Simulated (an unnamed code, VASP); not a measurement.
# Te24Mo11W (Mo0.91W0.09Te2, monoclinic 1T') in two plane-wave programs

One calculation is typed for both programs; each brings its own data sets. How far apart do they land? The cell is invented: As first built, before any earlier steps moved the atoms or strained the cell (in the runner's words): 1x3x1 conventional cells of the Te2Mo type (36 atoms: 11 Mo, 24 Te, 1 W); Mo/W share their sites, the best of 600 random draws by like-pair counts in two shells; start lattice of Te2Mo; atoms moved at random by 0.02 A. It may not be a known or stable phase. Of the first pair: The structure shown is the start of the unnamed-code relaxation below; VASP solves that cell, so the two are compared at the walk's first step.

Program: the unnamed code. Level of theory: plane waves, with VASP 6.6.1 beside it; PBEsol. Results are calculated unless marked as measured.

## 1. The starting structure

The cell holds 36 atoms: 11 Mo, 24 Te and 1 W. Its edges and angles: a = 6.330 Å, b = 10.407 Å, c = 13.860 Å, α = 90.0°, β = 93.9°, γ = 90.0°. It derives from Te2Mo (Te2Mo type, space group 11), repeated 1×3×1. As first built, before any earlier steps moved the atoms or strained the cell (in the runner's words): 1x3x1 conventional cells of the Te2Mo type (36 atoms: 11 Mo, 24 Te, 1 W); Mo/W share their sites, the best of 600 random draws by like-pair counts in two shells; start lattice of Te2Mo; atoms moved at random by 0.02 A.

## 2. The unnamed code: relaxation, PBEsol

The unnamed code runs on its default PAW (the set named soft_2) files.

The two programs are compared at the cell with which this relaxation starts, whose forces are those of its first step.

The input, input.yaml:

```yaml
crystal:
  lattice:
    - [6.33, 0.0, 0.0]
    - [0.0, 10.407, 0.0]
    - [-0.94679, 0.0, 13.82762]
  atoms:
    - { symbol: Mo, position: [0.32116, 0.24991, 0.50514] }
    - { symbol: Mo, position: [0.1819, 0.08246, 0.00692] }
    - { symbol: Mo, position: [0.81877, 0.24985, 0.99282] }
    - { symbol: Mo, position: [0.31835, 0.58327, 0.50599] }
    - { symbol: Mo, position: [0.68436, 0.41659, 0.49331] }
    - { symbol: Mo, position: [0.17979, 0.4154, 0.0066] }
    - { symbol: Mo, position: [0.81879, 0.58004, 0.99371] }
    - { symbol: Mo, position: [0.31842, 0.91536, 0.50541] }
    - { symbol: Mo, position: [0.68318, 0.75047, 0.49057] }
    - { symbol: Mo, position: [0.1812, 0.74829, 0.00733] }
    - { symbol: Mo, position: [0.81467, 0.9176, 0.99188] }
    - { symbol: Te, position: [0.55596, 0.25243, 0.35129] }
    - { symbol: Te, position: [0.44143, 0.08345, 0.64656] }
    - { symbol: Te, position: [0.58371, 0.08332, 0.10368] }
    - { symbol: Te, position: [0.40689, 0.2518, 0.89651] }
    - { symbol: Te, position: [0.0977, 0.24899, 0.14832] }
    - { symbol: Te, position: [0.90089, 0.08499, 0.84933] }
    - { symbol: Te, position: [0.05692, 0.08337, 0.39387] }
    - { symbol: Te, position: [0.94606, 0.24935, 0.6072] }
    - { symbol: Te, position: [0.56043, 0.58323, 0.35106] }
    - { symbol: Te, position: [0.44112, 0.41528, 0.64886] }
    - { symbol: Te, position: [0.58443, 0.41853, 0.10551] }
    - { symbol: Te, position: [0.41128, 0.58477, 0.89882] }
    - { symbol: Te, position: [0.09788, 0.58664, 0.14818] }
    - { symbol: Te, position: [0.90067, 0.41859, 0.84863] }
    - { symbol: Te, position: [0.05923, 0.41667, 0.39481] }
    - { symbol: Te, position: [0.94424, 0.58355, 0.6063] }
    - { symbol: Te, position: [0.55941, 0.91705, 0.35128] }
    - { symbol: Te, position: [0.43966, 0.75038, 0.64468] }
    - { symbol: Te, position: [0.59149, 0.75, 0.1021] }
    - { symbol: Te, position: [0.41288, 0.91496, 0.89483] }
    - { symbol: Te, position: [0.09139, 0.91523, 0.14883] }
    - { symbol: Te, position: [0.90257, 0.75056, 0.85034] }
    - { symbol: Te, position: [0.05795, 0.74715, 0.39467] }
    - { symbol: Te, position: [0.93519, 0.91606, 0.6037] }
    - { symbol: W, position: [0.68154, 0.08441, 0.49528] }
kpoints:
  mp_grid: { grid: [4, 2, 2], shift: [0.5, 0.5, 0.5] }
hamiltonian:
  xc: pbesol
scf:
  occupations: { method: methfessel_paxton, width: 0.15 }
output:
  forces: true
  stress: true
relax:
  f_tol: 0.02
  max_steps: 45
  cell: { stress_tol: 0.1 }
```

The run is started by

```
$ dft run input.yaml --threads 4 --pin off --max-ram 15360MiB --backend cpu --events-out ev --progress --plain --runs-dir out
```

Numbers of over 12 decimals in the logs are rounded to 6 here.

The log of the run:

```text
The last accepted step is kept in <dir> (removed where the run ends without a failure and the disk answers)
Engine: dft, aarch64-unknown-linux-gnu
Pseudopotentials: kind: paw
Pseudopotential: Mo, paw, valence charge 14, recommended cutoff 420 eV (normal), Mo.paw
Pseudopotential: Te, paw, valence charge 16, recommended cutoff 420 eV (normal), Te.paw
Pseudopotential: W, paw, valence charge 14, recommended cutoff 420 eV (normal), W.paw
Functional definition: PBEsol
  exchange = pbesol_x
  correlation = pbesol_c
Crystal: 36 atoms, lattice volume = 910.913 Å³
Basis set: ecut = 420 eV, 17827 PW (Γ), exchange–correlation on 90×144×192 points (8 copies of the dense FFT grid, shifted against one another)
Bands: 332, of which v1, the nominal top of the filled ones, is band 276 counted from 1 (275 counted from 0)
Symmetry: 1 space group operations
Space group: P1 (ITA 1), of the structure as read, at distance tolerance 9.7e-5 Å
k-points: 8 of 16 (time reversal used)
Non-local potential: Mo, projectors of the file, l = 0: 3, l = 1: 2, l = 2: 2, l = 3: 1
Non-local potential: Te, projectors of the file, l = 0: 2, l = 1: 2, l = 2: 2, l = 3: 2
Non-local potential: W, projectors of the file, l = 0: 3, l = 1: 2, l = 2: 2, l = 3: 1
PAW form: soft (Blöchl's): semilocal exchange-correlation on the pseudo side does not see the compensation charge
PAW frozen core: Mo, regenerated for the run's functional, and the local potential with it (the file was generated under x = pbe(κ = 0.804, μ = 0.219515), c = pbe(β = 0.066725))
PAW frozen core: Te, regenerated for the run's functional, and the local potential with it (the file was generated under x = pbe(κ = 0.804, μ = 0.219515), c = pbe(β = 0.066725))
PAW frozen core: W, regenerated for the run's functional, and the local potential with it (the file was generated under x = pbe(κ = 0.804, μ = 0.219515), c = pbe(β = 0.066725))
PAW one-centre angular grid: Mo, 590 points (default); XC on 64 Gauss nodes
PAW one-centre angular grid: Te, 590 points (default); XC on 64 Gauss nodes
PAW one-centre angular grid: W, 590 points (default); XC on 64 Gauss nodes
Initial density: superposition of atomic densities (neutral atoms: chi_scale 0, normalization atom), corrected by the library's trained network
Initial wavefunctions: pseudopotential atomic-orbital guess
Functional: x = pbesol(κ = 0.804, μ = 0.123457), c = pbesol(β = 0.046)
SCF iter   1: F=—  HF=-229773.992889 eV  |F-HF|=—  |Δ(HF+E_count)|=         —  Δρ=6.15e-3  dr2=5.81e-1  ethr=1.77e-3  ⟨swp⟩=6.0  Hψ=11202  notcnv=0  defer=4
preconditioner: auto → LDOS  [metal: Δε(μ)=0.002 eV  Ē_g=7.200 eV  σ=0.150 eV  W_gap=0.01  n_scr=244 (ndim 8)  ℏωp=18.1 eV  f_vac=0.028  D(μ)=13.26/eV (n_scr^D=68)  β→1.0]
SCF iter   2: F=—  HF=-229774.067184 eV  |F-HF|=—  |Δ(HF+E_count)|=   7.43e-2  S|Δr|=    0.00e0  Δρ=6.12e-3  dr2=1.11e0  ethr=1.05e-4  ⟨swp⟩=2.0  Hψ=4196  notcnv=0  defer=52
SCF iter   3: F=—  HF=-229773.961132 eV  |F-HF|=—  |Δ(HF+E_count)|=   1.06e-1  S|Δr|=    0.00e0  Δρ=1.41e-3  dr2=5.54e-2  ethr=1.05e-4  ⟨swp⟩=2.0  Hψ=3018  notcnv=0  defer=52
SCF iter   4: F=—  HF=-229773.954393 eV  |F-HF|=—  |Δ(HF+E_count)|=   6.74e-3  S|Δr|=    0.00e0  Δρ=2.70e-4  dr2=1.33e-3  ethr=1.00e-5  ⟨swp⟩=2.0  Hψ=3046  notcnv=0  defer=52
SCF iter   5: F=—  HF=-229773.954173 eV  |F-HF|=—  |Δ(HF+E_count)|=   2.20e-4  S|Δr|=    0.00e0  Δρ=6.18e-5  dr2=8.53e-5  ethr=2.42e-7  ⟨swp⟩=2.0  Hψ=3164  notcnv=0  defer=52
SCF iter   6: F=—  HF=-229773.954893 eV  |F-HF|=—  |Δ(HF+E_count)|=   7.21e-4  S|Δr|=    0.00e0  Δρ=1.88e-5  dr2=8.49e-6  ethr=1.54e-8  ⟨swp⟩=2.0  Hψ=3522  notcnv=0  defer=4
SCF iter   7: F=—  HF=-229773.954894 eV  |F-HF|=—  |Δ(HF+E_count)|=   3.21e-7  S|Δr|=    0.00e0  Δρ=1.24e-5  dr2=3.77e-6  ethr=1.54e-9  ⟨swp⟩=2.0  Hψ=3026  notcnv=0  defer=4
SCF iter   8: F=—  HF=-229773.954894 eV  |F-HF|=—  |Δ(HF+E_count)|=   2.48e-7  S|Δr|=    0.00e0  Δρ=2.73e-6  dr2=1.18e-7  ethr=6.83e-10  ⟨swp⟩=2.0  Hψ=2917  notcnv=0  defer=4
SCF iter   9: F=-229773.954894 eV  HF=-229773.954894 eV  |F-HF|=1.05e-8  |Δ(HF+E_count)|=   1.00e-8  S|Δr|=    0.00e0  Δρ=1.06e-6  dr2=1.76e-8  ethr=1.81e-11  ⟨swp⟩=4.0  Hψ=7265  notcnv=0
SCF 1 converged in 9 iterations: F = -229773.954894 eV  dr2 = 1.76e-8
  greatest PAW one-centre occupation: 1.000 electrons in one spin orbital (limit 2), on the W atom at site 35 (counted from 0), in its partial waves of l = 0
relax step   1: F+E_penalty+E_count = -229773.95489352 eV  Δ(F+E_penalty+E_count) = +0.000e0 eV  max|allowed force component| = 8.699e-1 eV/Å  Δτ_max = 0.0000 Å  P = -1.356 GPa  Ω = 910.913 Å³  (9 SCF iters, dr2 threshold 1.00e-7 eV, accepted)
Crystal: 36 atoms, lattice volume = 859.124 Å³
Basis set: ecut = 420 eV, 16835 PW (Γ), exchange–correlation on 90×144×192 points (8 copies of the dense FFT grid, shifted against one another)
[...]
preconditioner: auto → LDOS  [metal: Δε(μ)=0.080 eV  Ē_g=7.260 eV  σ=0.150 eV  W_gap=0.43  n_scr=240 (ndim 8)  ℏωp=18.2 eV  f_vac=0.023  D(μ)=8.77/eV (n_scr^D=40)  β→1.0]
SCF iter   2: F=—  HF=-229774.222478 eV  |F-HF|=—  |Δ(HF+E_count)|=   8.07e-4  S|Δr|=    0.00e0  Δρ=7.34e-6  dr2=1.07e-6  ethr=2.38e-10  ⟨swp⟩=2.9  Hψ=4888  notcnv=0
[...]
Stability not checked: this state was not tested for a lower state beside it, because cold or Methfessel-Paxton smearing, or corrected tetrahedra, fill the levels in a way that the test cannot read (fill_not_monotonic; see scf.lower_state_search)
Free energy (F): -229774.222478 eV
Harris-Foulkes:  -229774.222478 eV  (|F-HF|=1.75e-10)
Internal energy: -229774.244012 eV  (E = F + TS)
E sigma→0 (E₀):  -229774.227861 eV
Entropy (-TS):   0.021534 eV (0.598 meV/atom)
Fermi energy:    12.767913 eV
Step filling:    the computed levels leave a gap of 0.0802 eV = 0.5 smearing widths at the electron count; against every level under it full and every level over it empty, smearing changes F+E_penalty+E_count by +5.433 meV and its σ→0 estimate by +0.049 meV
--- Per-component energies (eV) ---
  E_band       = -6930.517583
  E_kinetic    = 9678.812310
  E_local      = -44933.990691  (includes V_loc(G=0)·N_el)
  E_nonlocal   = -5780.206212
  E_hartree    = 25121.305436
  E_xc         = -5248.264005
  E_vxc        = -5273.062514  (∫ρ·V_xc dr)
  E_paw        = -153062.261581  (= ΣΔE_a)
  E_vpaw       = -10864.676305  (= ΣTr[D̂ρ^β])
  E_aug_tail   = -0.004237  (compensation charges beyond the density's cutoff)
  E_ewald      = -55561.154680
  E_core_change = 11.519650  (= ΣΔE_core)
  E_smearing   = 0.021534  (= −TS)
  E_closure    = 0.000000  (closes the sum)
  Σ components = -229774.222478   (vs F -229774.222478, Δ=0.00e0)
--- Forces (eV/Å), atoms counted from 1 ---
  atom   1  Mo    -0.00661346    -0.01000046    -0.00476190
  atom   2  Mo    -0.00294592     0.00171451    -0.00483161
  atom   3  Mo    -0.00184855    -0.00413738     0.00957588
  atom   4  Mo     0.00898057    -0.00442320     0.00212657
  atom   5  Mo     0.00062398    -0.00661692     0.00320054
  atom   6  Mo    -0.00303689     0.00249965    -0.00602872
  atom   7  Mo     0.00440256     0.00003145     0.00449464
  atom   8  Mo     0.00148987     0.00764299    -0.00951221
  atom   9  Mo    -0.00090323     0.00132888     0.00252430
  atom  10  Mo    -0.00358973     0.00466440    -0.00544996
  atom  11  Mo     0.00451355     0.00144364     0.00020825
  atom  12  Te    -0.00425512    -0.00142730    -0.00377080
  atom  13  Te     0.00268798    -0.00213516    -0.00135569
  atom  14  Te    -0.00171236    -0.00379281     0.00430309
  atom  15  Te     0.00299947    -0.00124171     0.00004580
  atom  16  Te     0.00003061     0.00092490    -0.00085854
  atom  17  Te     0.00266312    -0.00251026    -0.00119888
  atom  18  Te     0.00093716    -0.00145379     0.00332998
  atom  19  Te     0.00323786    -0.00045791    -0.00072037
  atom  20  Te     0.00593725     0.00147300     0.00010651
  atom  21  Te     0.00008433     0.00853514     0.00221528
  atom  22  Te    -0.00512828     0.00096803    -0.00187835
  atom  23  Te     0.00023659     0.00297111     0.00046666
  atom  24  Te    -0.00010632     0.00064127    -0.00486409
[...]
atom  29  Te     0.00055006    -0.00742584     0.00088879
  atom  30  Te     0.00217158    -0.00135880     0.00116638
  atom  31  Te     0.00143583     0.00036499    -0.00362975
  atom  32  Te    -0.00155683     0.00005868     0.00056902
  atom  33  Te    -0.00023400    -0.00064053     0.00077808
  atom  34  Te     0.00571264    -0.00512783     0.00813795
  atom  35  Te    -0.00124162     0.00163552     0.00112274
  atom  36  W     -0.00816467     0.00583467    -0.00066759
  max |Σ_I F_I| component: 5.45e-6 eV/Å
--- Stress (GPa, compression-positive) ---
       -0.012260      -0.004695       0.000039
       -0.004695       0.004911      -0.000365
        0.000039      -0.000365       0.025633
  P = ⅓ Tr σ = 0.0061 GPa (0.061 kbar)
--- Relaxed structure (5 steps of the walk, 4 accepted, 1 SCFs on fresh bases) ---
  F+E_penalty+E_count = -229774.22247751 eV   max|allowed force component| = 1.000e-2 eV/Å   (the final SCF, on the basis selected at the relaxed cell)
  cell:  # Å, volume = 896.3909 Å³
    - [6.298098, 0.000211205, 0.059617]
    - [0.000347237, 10.328667, 2.6169806945840077e-5]
    - [-0.811787, 3.181103274845397e-6, 13.772142]
  atoms:
    - { symbol: Mo, position: [0.322634, 0.249380, 0.507064] }
    - { symbol: Mo, position: [0.178576, 0.083331, 0.00717362] }
    - { symbol: Mo, position: [0.818546, 0.250127, 0.991611] }
    - { symbol: Mo, position: [0.322499, 0.583456, 0.506782] }
    - { symbol: Mo, position: [0.678777, 0.417500, 0.492368] }
    - { symbol: Mo, position: [0.178598, 0.416794, 0.00729465] }
    - { symbol: Mo, position: [0.818459, 0.583271, 0.991785] }
    - { symbol: Mo, position: [0.322532, 0.917291, 0.507031] }
    - { symbol: Mo, position: [0.678777, 0.749337, 0.492319] }
    - { symbol: Mo, position: [0.178550, 0.749713, 0.00731839] }
    - { symbol: Mo, position: [0.818450, 0.916589, 0.991727] }
    - { symbol: Te, position: [0.562295, 0.250588, 0.349853] }
    - { symbol: Te, position: [0.438956, 0.083336, 0.650237] }
    - { symbol: Te, position: [0.580708, 0.083437, 0.102879] }
    - { symbol: Te, position: [0.416231, 0.250145, 0.895967] }
    - { symbol: Te, position: [0.089372, 0.249980, 0.149135] }
    - { symbol: Te, position: [0.907548, 0.083313, 0.849752] }
    - { symbol: Te, position: [0.058256, 0.083359, 0.395596] }
    - { symbol: Te, position: [0.941508, 0.250198, 0.603490] }
    - { symbol: Te, position: [0.561407, 0.583354, 0.349812] }
    - { symbol: Te, position: [0.439165, 0.416709, 0.649081] }
    - { symbol: Te, position: [0.580917, 0.416660, 0.103080] }
    - { symbol: Te, position: [0.416360, 0.583258, 0.895918] }
    - { symbol: Te, position: [0.089410, 0.583253, 0.149375] }
    - { symbol: Te, position: [0.907759, 0.416790, 0.849742] }
    - { symbol: Te, position: [0.059185, 0.416562, 0.395841] }
    - { symbol: Te, position: [0.942386, 0.583396, 0.603466] }
    - { symbol: Te, position: [0.562157, 0.916104, 0.349736] }
    - { symbol: Te, position: [0.439241, 0.750055, 0.649099] }
    - { symbol: Te, position: [0.580752, 0.749930, 0.103049] }
    - { symbol: Te, position: [0.416272, 0.916472, 0.896077] }
    - { symbol: Te, position: [0.089518, 0.916626, 0.149139] }
    - { symbol: Te, position: [0.907713, 0.749922, 0.849822] }
    - { symbol: Te, position: [0.059114, 0.750124, 0.395698] }
    - { symbol: Te, position: [0.941632, 0.916419, 0.603505] }
    - { symbol: W, position: [0.677248, 0.083220, 0.492499] }
[key lines of the parts left out:]
SCF converged after 6 iterations
```

It took 9.6 min on 4 threads of Arm Neoverse V2, shared host; peak memory 5.8 GiB.

The column dr2 measures how far the density is from self-consistency, as an energy; F and HF (Harris–Foulkes) agree once it is small.

(Part 1 of 2 ends here.)

[Lines on the potential files, build, host, timing and source positions are cut from VASP's logs without a mark.]

[Logs are printed without paths, hosts, clocks, repeated set-up lines and the standing remarks that a program may print on its own settings, such as how far it seeks lower states.]

[Hosts, paths, dates, database ids (printed as entryN), source tags and the programs' standing remarks are cut or masked in the printed files.]

[VASP runs that did not converge can be left out without a line of their own.]
